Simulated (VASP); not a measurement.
A run of VASP 6.6.1 is set up as follows.

INCAR

```
PREC = Accurate ; ENCUT = 520
EDIFF = 1E-6 ; ISMEAR = 0
SIGMA = 0.1 ; LREAL = F
LASPH = T ; NELM = 60
ALGO = Normal ; ISIF = 2
LWAVE = F ; LCHARG = F
GGA = PE ; NBANDS = 44
```

KPOINTS

```
Automatic mesh
0
Gamma
  3 3 3
```

File POSCAR:

```
Ba2SrIrO5
1.0
    5.9749094600      0.0000003700      0.0000002600
    2.9439990600      5.1992703900      0.0000003900
    2.9439990600      1.7162018400      4.9078573600
Ir O Ba Sr
1 5 2 1
Direct
    0.4970343601      0.5083535668      0.4642811527
    0.7116305584      0.7625264558      0.2203589954
    0.3438800658      0.6500054686      0.7710023702
    0.7305241462      0.2911359229      0.2397872656
    0.2821787218      0.2563155599      0.6891357223
    0.1753723772      0.8164432611      0.3816990794
    0.2746065361      0.2426064701      0.2408739185
    0.7497847991      0.7355880244      0.7563403428
    0.0358721829     -0.0324785493      0.0042336201
```

Potentials or basis: VASP PAW PBE potentials, release 64 (Ir, O, Ba_sv, Sr_sv).

Run with:

```console
$ cat potpaw_PBE.64/Ir/POTCAR potpaw_PBE.64/O/POTCAR potpaw_PBE.64/Ba_sv/POTCAR potpaw_PBE.64/Sr_sv/POTCAR > POTCAR
$ mpirun -np 1 vasp_std > vasp.out
```

(1) What does it give for the band gap on the k mesh?

(2) Predict the largest force.

(3) Estimate the pressure.

## Answers

(1) none (metal or under the smearing width).

(2) 0.282 eV/Å.

(3) 7.5 GPa.

Caveat: the k mesh is coarse (spacing up to 0.43 Å⁻¹), so the values aren't converged; an odd number of electrons without spin polarisation forces a metal; a magnetic or distorted state may lie lower.

The PBE single point behind this (9 atoms in its input) needed 1.9 min of wall time on one MPI rank of Intel Xeon Platinum 8375C (Ice Lake). The host was shared with other jobs.
